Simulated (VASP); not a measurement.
The system is Ba2NF.

```
CELL_PARAMETERS angstrom
4.10820 0.00000 0.00000
0.00000 4.10820 0.00000
0.00000 0.00000 5.59876
ATOMIC_POSITIONS crystal
Ba 0.50000 0.50000 0.50000
Ba 0.00000 0.00000 0.00000
F 0.50000 0.50000 0.00000
N 0.00000 0.00000 0.50000
```

The cell comes from a database or a generator and needn't be the stable form of this composition.

Base run:

- Program: VASP 6.6.1
- Functional: PBE
- Potentials or basis: VASP PAW PBE potentials, release 64 (Ba_sv, F, N)
- Cutoff: 520 eV
- k mesh: 5 × 5 × 4
- Occupations: fermi-dirac, width 0.05 eV
- Spin: no spin polarisation

Its results: pressure 0.1 GPa.

Question: The run is repeated on the same cell with these changes: functional from PBE to SCAN. What comes out?

Answer: Pressure -1.4 GPa.

Caveats: the PAW data sets were made with another functional, which shifts forces and pressure a little (some runs).

Wall time of the runs with 4 atoms in the input: PBE band structure, 2 min; SCAN band structure, 8.6 min. They ran on one MPI rank of AMD EPYC 7R13 (Zen 3). Launch command: `mpirun -np 1 vasp_std > vasp.out`. This isn't a like-for-like benchmark. The hosts were shared, so the times are rough.
